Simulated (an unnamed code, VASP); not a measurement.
## EuNiGe3: VASP beside the unnamed code

Wanted: the spread between two codes on one cell, functional and k mesh. The cell is taken from a series of runs on this material, whose earlier steps may have relaxed or scaled it; both programs get it as it stands.

Program: the unnamed code. Level of theory: plane waves, with VASP 6.6.1 beside it; single point at PBE, DFT+U. Results are calculated unless marked as measured.

## (1) The starting structure

The structure is tetragonal, space group I4mm (No. 107). Conventional cell: a = 4.332 Å, b = 4.332 Å, c = 9.813 Å, α = 90.00°, β = 90.00°, γ = 90.00°. Nearest to Eu lie 12 Ge at 3.17 to 3.30 Å and 5 Ni at 3.38 to 3.42 Å. Nearest to Ni lie 5 Ge at 2.33 to 2.37 Å and 5 Eu at 3.38 to 3.42 Å. Nearest to Ge lie 2 Ni at 2.37 Å and 6 Ge at 2.70 to 3.06 Å and 4 Eu at 3.24 to 3.30 Å. Nearest to Ge lie 1 Ni at 2.33 Å and 4 Ge at 2.70 Å and 4 Eu at 3.17 Å. Farther neighbours are not listed.

As a file:

```cif
data_structure
_symmetry_space_group_name_H-M 'I4mm'
_symmetry_Int_Tables_number 107
_cell_length_a 4.3315
_cell_length_b 4.3315
_cell_length_c 9.8130
_cell_angle_alpha 90.000
_cell_angle_beta 90.000
_cell_angle_gamma 90.000
_cell_volume 184.11
loop_
_atom_site_label
_atom_site_type_symbol
_atom_site_symmetry_multiplicity
_atom_site_Wyckoff_symbol
_atom_site_fract_x
_atom_site_fract_y
_atom_site_fract_z
_atom_site_occupancy
Eu1 Eu 2 a 0.00000 0.00000 0.00163 1
Ni1 Ni 2 a 0.00000 0.00000 0.34594 1
Ge1 Ge 4 b 0.50000 0.00000 0.24737 1
Ge2 Ge 2 a 0.50000 0.50000 0.08318 1
```

## (2) the unnamed code: single point, PBE, DFT+U

The unnamed code runs on its default PAW (the set named soft_2) files.

A single point gives forces, pressure and levels at one fixed geometry, so differences don't come from the geometry; what else differs is listed under the comparison.

File input.yaml:

```yaml
crystal:
  lattice:
    - [2.16576158, -2.16576158, -4.90647987]
    - [2.16576158, -2.16576158, 4.90647987]
    - [-4.33152316, -4.33152316, 0.0]
  atoms:
    - { symbol: Eu, position: [0.49836701, 0.50163299, 0.5], spin: 7.0 }
    - { symbol: Eu, position: [0.99836701, 0.00163299, 0.0], spin: 7.0 }
    - { symbol: Ni, position: [0.15406232, 0.84593768, 0.5], spin: 1.0 }
    - { symbol: Ni, position: [0.65406232, 0.34593768, 0.0], spin: 1.0 }
    - { symbol: Ge, position: [0.50262709, 0.99737291, 0.25] }
    - { symbol: Ge, position: [0.00262709, 0.49737291, 0.75] }
    - { symbol: Ge, position: [0.00262709, 0.49737291, 0.25] }
    - { symbol: Ge, position: [0.50262709, 0.99737291, 0.75] }
    - { symbol: Ge, position: [0.91681549, 0.08318451, 0.5] }
    - { symbol: Ge, position: [0.41681549, 0.58318451, 0.0] }
magnetization:
  spin_polarized: true
kpoints:
  mp_grid: { grid: [6, 6, 4] }
hamiltonian:
  xc: pbe
  hubbard: { sites: [{ species: Eu, l: f, u_eff: 6.0 }] }
scf:
  occupations: { method: fermi_dirac, width: 0.05 }
  max_iter: 120
  convergence: { dr2_threshold: 1.0e-08 }
output:
  write_density: true
  write_potential: true
  elf: true
  volumetric_format: npy
```

On the command line:

```console
$ dft run input.yaml --threads 2 --pin off --max-ram 8192MiB --backend cpu --events-out ev --progress --plain --runs-dir out
```

Numbers of over 12 decimals in the logs are rounded to 6 here.

The program printed:

```text
Eu: projections on atomic orbitals take those of the free atom [Kr 4d10] 4f7 5s2 5p6 5d0 6s2, of charge +0.00 (hamiltonian.pseudopotentials.projection_atoms); the dataset's partial waves leave at most 1.0e-3 of an orbital's norm unspanned inside its sphere
Ni: projections on atomic orbitals take those of the free atom [Ne] 3s2 3p6 3d8 4s2, of charge +0.00 (hamiltonian.pseudopotentials.projection_atoms); the dataset's partial waves leave at most 1.6e-6 of an orbital's norm unspanned inside its sphere
Ge: projections on atomic orbitals take those of the free atom [Ar] 3d10 4s2 4p2, of charge +0.00 (hamiltonian.pseudopotentials.projection_atoms); the dataset's partial waves leave at most 1.2e-6 of an orbital's norm unspanned inside its sphere
Engine: dft, aarch64-unknown-linux-gnu
Pseudopotentials: kind: paw
Pseudopotential: Eu, paw, valence charge 17, recommended cutoff 420 eV (normal), Eu.paw
Pseudopotential: Ni, paw, valence charge 18, recommended cutoff 420 eV (normal), Ni.paw
Pseudopotential: Ge, paw, valence charge 14, recommended cutoff 420 eV (normal), Ge.paw
Functional definition: PBE
  parameter kappa = 0.804
  parameter beta = 0.066725
  exchange = pbe_x(kappa = kappa, mu = beta*pi^2/3)
  correlation = pbe_c(beta = beta)
Crystal: 10 atoms, lattice volume = 184.112 Å³
Basis set: ecut = 420 eV, 3591 PW (Γ)
Bands: 102, of which v1, the nominal top of the filled ones, is band 77 counted from 1 (76 counted from 0)
Symmetry: 8 space group operations
Space group: I4mm (ITA 107), of the structure as read, at distance tolerance 5.7e-5 Å
Magnetic group: BNS 107.227 (UNI 887), of the structure as read, at distance tolerance 5.7e-5 Å
k-points: 39 of 144 (time reversal used)
Non-local potential: Eu, projectors of the file, l = 0: 3, l = 1: 2, l = 2: 2, l = 3: 3
Non-local potential: Ni, projectors of the file, l = 0: 3, l = 1: 2, l = 2: 3, l = 3: 1
Non-local potential: Ge, projectors of the file, l = 0: 2, l = 1: 2, l = 2: 3, l = 3: 1
PAW form: soft (Blöchl's): semilocal exchange-correlation on the pseudo side does not see the compensation charge
PAW one-centre angular grid: Eu, 590 points (default); XC on 64 Gauss nodes
PAW one-centre angular grid: Ni, 590 points (default); XC on 64 Gauss nodes
PAW one-centre angular grid: Ge, 590 points (default); XC on 64 Gauss nodes
Initial density: superposition of atomic densities (chi_scale 0.1, normalization cell)
Starting moments: Σ|m| = 2 μB on 2 of 10 sites
Initial wavefunctions: pseudopotential atomic-orbital guess
Functional: x = pbe(κ = 0.804, μ = 0.219515), c = pbe(β = 0.066725)
SCF iter   1: F=—  HF=-54986.332360 eV  |F-HF|=—  |Δ(HF+E_count)|=         —  Δρ=9.37e-2 (↑3.78e-2 ↓9.37e-2)  dr2=2.31e1  dr2_m=3.52e0  M=13.857 μB ∫|m|=14.236 μB  β_m=0.30  ethr=3.10e-3  ⟨swp⟩=5.4  Hψ=26915  notcnv=0  defer=229
preconditioner: auto → Kerker (q_TF=auto, 2.648 Å⁻¹)  [metal: Δε(μ)=0.022 eV  Ē_g=18.613 eV  σ=0.050 eV  W_gap=0.11  n_scr=66 (ndim 8)  ℏωp=31.7 eV  f_vac=0.000  D(μ)=1.64/eV (n_scr^D=6)]
spin=Collinear: Kerker preconditioning applied to the charge; magnetization (m = ρ↑ − ρ↓) channel mixes plain (no charge-response kernel on spin).
SCF iter   2: F=—  HF=-54985.361972 eV  |F-HF|=—  |Δ(HF+E_count)|=   9.70e-1  Δρ=5.44e-2 (↑5.44e-2 ↓2.20e-2)  dr2=3.85e0  dr2_m=1.39e0  M=14.065 μB ∫|m|=14.518 μB  β_m=0.31  ethr=3.10e-3  ⟨swp⟩=2.7  Hψ=18254  notcnv=0
SCF iter   3: F=—  HF=-54985.869771 eV  |F-HF|=—  |Δ(HF+E_count)|=   5.08e-1  Δρ=4.17e-2 (↑2.01e-2 ↓4.17e-2)  dr2=4.78e0  dr2_m=1.02e0  M=13.985 μB ∫|m|=14.407 μB  β_m=0.26  ethr=2.50e-3  ⟨swp⟩=2.4  Hψ=16821  notcnv=0
SCF iter   4: F=—  HF=-54986.652253 eV  |F-HF|=—  |Δ(HF+E_count)|=   7.82e-1  Δρ=2.38e-2 (↑2.38e-2 ↓6.90e-3)  dr2=9.23e-1  dr2_m=1.93e-1  M=14.052 μB ∫|m|=14.456 μB  β_m=0.43  ethr=2.50e-3  ⟨swp⟩=3.1  Hψ=15799  notcnv=0
SCF iter   5: F=—  HF=-54986.750435 eV  |F-HF|=—  |Δ(HF+E_count)|=   9.82e-2  Δρ=5.93e-3 (↑5.93e-3 ↓3.34e-3)  dr2=1.26e-1  dr2_m=8.72e-3  M=14.009 μB ∫|m|=14.386 μB  β_m=0.55  ethr=5.99e-4  ⟨swp⟩=4.0  Hψ=19245  notcnv=0  defer=2
SCF iter   6: F=—  HF=-54986.773427 eV  |F-HF|=—  |Δ(HF+E_count)|=   2.30e-2  Δρ=2.14e-3 (↑2.14e-3 ↓1.11e-3)  dr2=1.30e-2  dr2_m=1.68e-3  M=13.988 μB ∫|m|=14.360 μB  β_m=0.78  ethr=8.15e-5  ⟨swp⟩=2.9  Hψ=11438  notcnv=0  defer=1
SCF iter   7: F=—  HF=-54986.798355 eV  |F-HF|=—  |Δ(HF+E_count)|=   2.49e-2  Δρ=2.05e-3 (↑2.05e-3 ↓1.05e-3)  dr2=1.39e-2  dr2_m=9.26e-4  M=13.965 μB ∫|m|=14.350 μB  β_m=0.89  ethr=8.46e-6  ⟨swp⟩=2.8  Hψ=15192  notcnv=0
SCF iter   8: F=—  HF=-54986.800533 eV  |F-HF|=—  |Δ(HF+E_count)|=   2.18e-3  Δρ=4.56e-4 (↑4.56e-4 ↓3.36e-4)  dr2=1.50e-3  dr2_m=2.22e-5  M=13.964 μB ∫|m|=14.354 μB  β_m=0.77  ethr=8.46e-6  ⟨swp⟩=2.8  Hψ=15370  notcnv=0
[...]
SCF iter   1: F=—  HF=-54986.801963 eV  |F-HF|=—  |Δ(HF+E_count)|=         —  Δρ=3.10e-4 (↑3.10e-4 ↓1.04e-4)  dr2=2.75e-4  dr2_m=3.47e-5  M=13.955 μB ∫|m|=14.342 μB  ethr=7.57e-8  ⟨swp⟩=2.7  Hψ=55070  notcnv=0
iteration 1: the SCF starts in the orbital order of the open f shells that the search before it chose, by its bands or by converging an SCF in each of two, with that order's moments; no other order was found more than 0.2 meV higher (one found slightly lower counts as degenerate)
preconditioner: auto → Kerker (q_TF=auto, 2.648 Å⁻¹)  [metal: Δε(μ)=0.007 eV  Ē_g=19.209 eV  σ=0.050 eV  W_gap=0.04  n_scr=66 (ndim 8)  ℏωp=31.7 eV  f_vac=0.000  D(μ)=2.34/eV (n_scr^D=8)]
spin=Collinear: Kerker preconditioning applied to the charge; magnetization (m = ρ↑ − ρ↓) channel mixes plain (no charge-response kernel on spin).
SCF iter   2: F=—  HF=-54986.803168 eV  |F-HF|=—  |Δ(HF+E_count)|=         —  Δρ=1.55e-3 (↑1.55e-3 ↓1.40e-3)  dr2=1.38e-2  dr2_m=8.48e-5  M=13.958 μB ∫|m|=14.348 μB  β_m=0.30  ethr=7.57e-8  ⟨swp⟩=3.2  Hψ=18204  notcnv=0
Mixer restart at iter 2: flushing history
SCF iter   3: F=—  HF=-54986.802750 eV  |F-HF|=—  |Δ(HF+E_count)|=   4.17e-4  Δρ=1.29e-3 (↑1.29e-3 ↓1.25e-3)  dr2=7.74e-3  dr2_m=3.29e-6  M=13.956 μB ∫|m|=14.344 μB  β_m=0.24  ethr=7.57e-8  ⟨swp⟩=3.1  Hψ=18097  notcnv=0
SCF iter   4: F=—  HF=-54986.802023 eV  |F-HF|=—  |Δ(HF+E_count)|=   7.28e-4  Δρ=1.80e-4 (↑1.80e-4 ↓1.07e-4)  dr2=3.65e-4  dr2_m=4.21e-6  M=13.957 μB ∫|m|=14.345 μB  β_m=0.33  ethr=7.57e-8  ⟨swp⟩=3.0  Hψ=14900  notcnv=0
SCF iter   5: F=—  HF=-54986.801961 eV  |F-HF|=—  |Δ(HF+E_count)|=   6.14e-5  Δρ=6.58e-5 (↑6.15e-5 ↓6.58e-5)  dr2=9.43e-5  dr2_m=1.78e-7  M=13.956 μB ∫|m|=14.345 μB  β_m=0.60  ethr=7.57e-8  ⟨swp⟩=2.1  Hψ=12792  notcnv=0
SCF iter   6: F=—  HF=-54986.801934 eV  |F-HF|=—  |Δ(HF+E_count)|=   2.66e-5  Δρ=8.72e-5 (↑8.72e-5 ↓7.59e-5)  dr2=3.65e-5  dr2_m=4.38e-7  M=13.956 μB ∫|m|=14.344 μB  β_m=0.80  ethr=6.12e-8  ⟨swp⟩=2.0  Hψ=11522  notcnv=0
SCF iter   7: F=—  HF=-54986.801935 eV  |F-HF|=—  |Δ(HF+E_count)|=   2.08e-7  Δρ=2.75e-5 (↑2.75e-5 ↓2.41e-5)  dr2=4.11e-6  dr2_m=6.95e-8  M=13.956 μB ∫|m|=14.344 μB  β_m=0.86  ethr=2.37e-8  ⟨swp⟩=2.0  Hψ=9619  notcnv=0
SCF iter   8: F=—  HF=-54986.801935 eV  |F-HF|=—  |Δ(HF+E_count)|=   4.67e-7  Δρ=3.02e-5 (↑3.02e-5 ↓2.98e-5)  dr2=5.18e-6  dr2_m=4.09e-9  M=13.956 μB ∫|m|=14.343 μB  β_m=0.76  ethr=2.67e-9  ⟨swp⟩=2.2  Hψ=11978  notcnv=0
SCF iter   9: F=—  HF=-54986.801935 eV  |F-HF|=—  |Δ(HF+E_count)|=   4.40e-7  Δρ=7.65e-6 (↑7.53e-6 ↓7.65e-6)  dr2=3.61e-7  dr2_m=7.13e-10  M=13.956 μB ∫|m|=14.343 μB  β_m=0.67  ethr=2.67e-9  ⟨swp⟩=2.2  Hψ=13406  notcnv=0
SCF iter  10: F=—  HF=-54986.801935 eV  |F-HF|=—  |Δ(HF+E_count)|=   3.69e-8  Δρ=2.12e-6 (↑2.12e-6 ↓1.75e-6)  dr2=1.98e-8  dr2_m=1.42e-10  M=13.956 μB ∫|m|=14.343 μB  β_m=0.83  ethr=2.34e-10  ⟨swp⟩=2.1  Hψ=11213  notcnv=0
SCF iter  11: F=-54986.801935 eV  HF=-54986.801935 eV  |F-HF|=4.56e-9  |Δ(HF+E_count)|=   1.91e-9  Δρ=9.22e-7 (↑9.20e-7 ↓9.22e-7)  dr2=5.96e-9  dr2_m=2.94e-11  M=13.956 μB ∫|m|=14.343 μB  ethr=6.49e-12  ⟨swp⟩=2.0  Hψ=24505  notcnv=0
SCF 1 converged in 11 iterations: F = -54986.801935 eV  dr2 = 5.96e-9
  greatest PAW one-centre occupation: 1.001 electrons in one spin orbital (limit 2), on the Ni atom at site 3 (counted from 0), in its partial waves of l = 1
SCF converged after 22 iterations (11 of them in the search for the orbital order of the open f shells)
Magnetization: 13.9556 μB (83.9778 up, 70.0222 down)
Absolute magnetization: 14.3444 μB (∫|ρ↑−ρ↓|, with the PAW one-centre terms)
Spin contamination: 0.1106 ħ² per cell (⟨S²⟩ above its minimum at these occupations)
Per-site moments (μB) at R_I (Å): [(6.883080, 1.305839), (6.883080, 1.305839), (-0.028235, 0.960339), (-0.028235, 0.960339), (-0.011941, 0.978419), (-0.011941, 0.978419), (-0.011941, 0.978419), (-0.011941, 0.978419), (-0.00935684, 0.960339), (-0.00935684, 0.960339)]
Free energy (F): -54986.801935 eV
Harris-Foulkes:  -54986.801935 eV  (|F-HF|=4.56e-9)
Internal energy: -54986.781821 eV  (E = F + TS)
E sigma→0 (E₀):  -54986.791878 eV
Entropy (-TS):   -0.020113 eV (-2.011 meV/atom)
Fermi energy:    13.210573 eV
--- Per-component energies (eV) ---
  E_band       = -1200.588554
  E_kinetic    = 1948.561086
  E_local      = -25175.168259  (includes V_loc(G=0)·N_el)
  E_nonlocal   = 4731.012992
  E_hartree    = 10864.788416
  E_xc         = -984.497402
  E_vxc        = -1021.610624  (∫ρ·V_xc dr)
  E_hubbard    = 0.442032  (on-site DFT+U / exact-exchange correction)
  E_vhub       = -40.863961  (the Hubbard potential's part of the band-sum identity)
  E_paw        = -28155.380208  (= ΣΔE_a)
  E_vpaw       = -3372.108426  (= ΣTr[D̂ρ^β])
  E_aug_tail   = 0.002903  (compensation charges beyond the density's cutoff)
  E_ewald      = -18216.543382
  E_smearing   = -0.020113  (= −TS)
  E_closure    = 0.000000  (closes the sum)
  Σ components = -54986.801935   (vs F -54986.801935, Δ=0.00e0)
--- Band table (eV; the first three rows and the last of 78) ---
  k-point 0 ↑: bands = [... 73 lower, 11.3623, 11.3786, 11.4375, 11.4661, 11.5160, 11.5705, 11.5863, 11.7091, ... 21 higher]
  k-point 1 ↑: bands = [... 73 lower, 11.3710, 11.3805, 11.4461, 11.4729, 11.5122, 11.5532, 11.5876, 11.7994, ... 21 higher]
  k-point 2 ↑: bands = [... 73 lower, 11.4015, 11.4864, 11.4864, 11.5601, 11.5601, 11.5832, 11.5832, 11.5924, ... 21 higher]
  k-point 38 ↓: bands = [... 73 lower, 14.9688, 15.4685, 15.4685, 15.7756, 15.7756, 17.5208, 17.5208, 17.8442, ... 21 higher]
Occupation matrices written to <dir>
```

Elapsed: 5.4 min, on 2 threads of Arm Neoverse V1, shared host; peak memory 1.5 GiB.

Reading the cycles: dr2 is the Hartree energy of the density residual (eV), the measure of convergence; HF is the Harris–Foulkes estimate of the energy, which meets the free energy F at convergence.

[end of part 1 of 2]

[Lines on the potential files, build, host, timing and source positions are cut from VASP's logs without a mark.]

[Logs are printed without paths, hosts, clocks, repeated set-up lines and the standing remarks that a program may print on its own settings, such as how far it seeks lower states.]

[Hosts, paths, dates, database ids (printed as entryN), source tags and the programs' standing remarks are cut or masked in the printed files.]
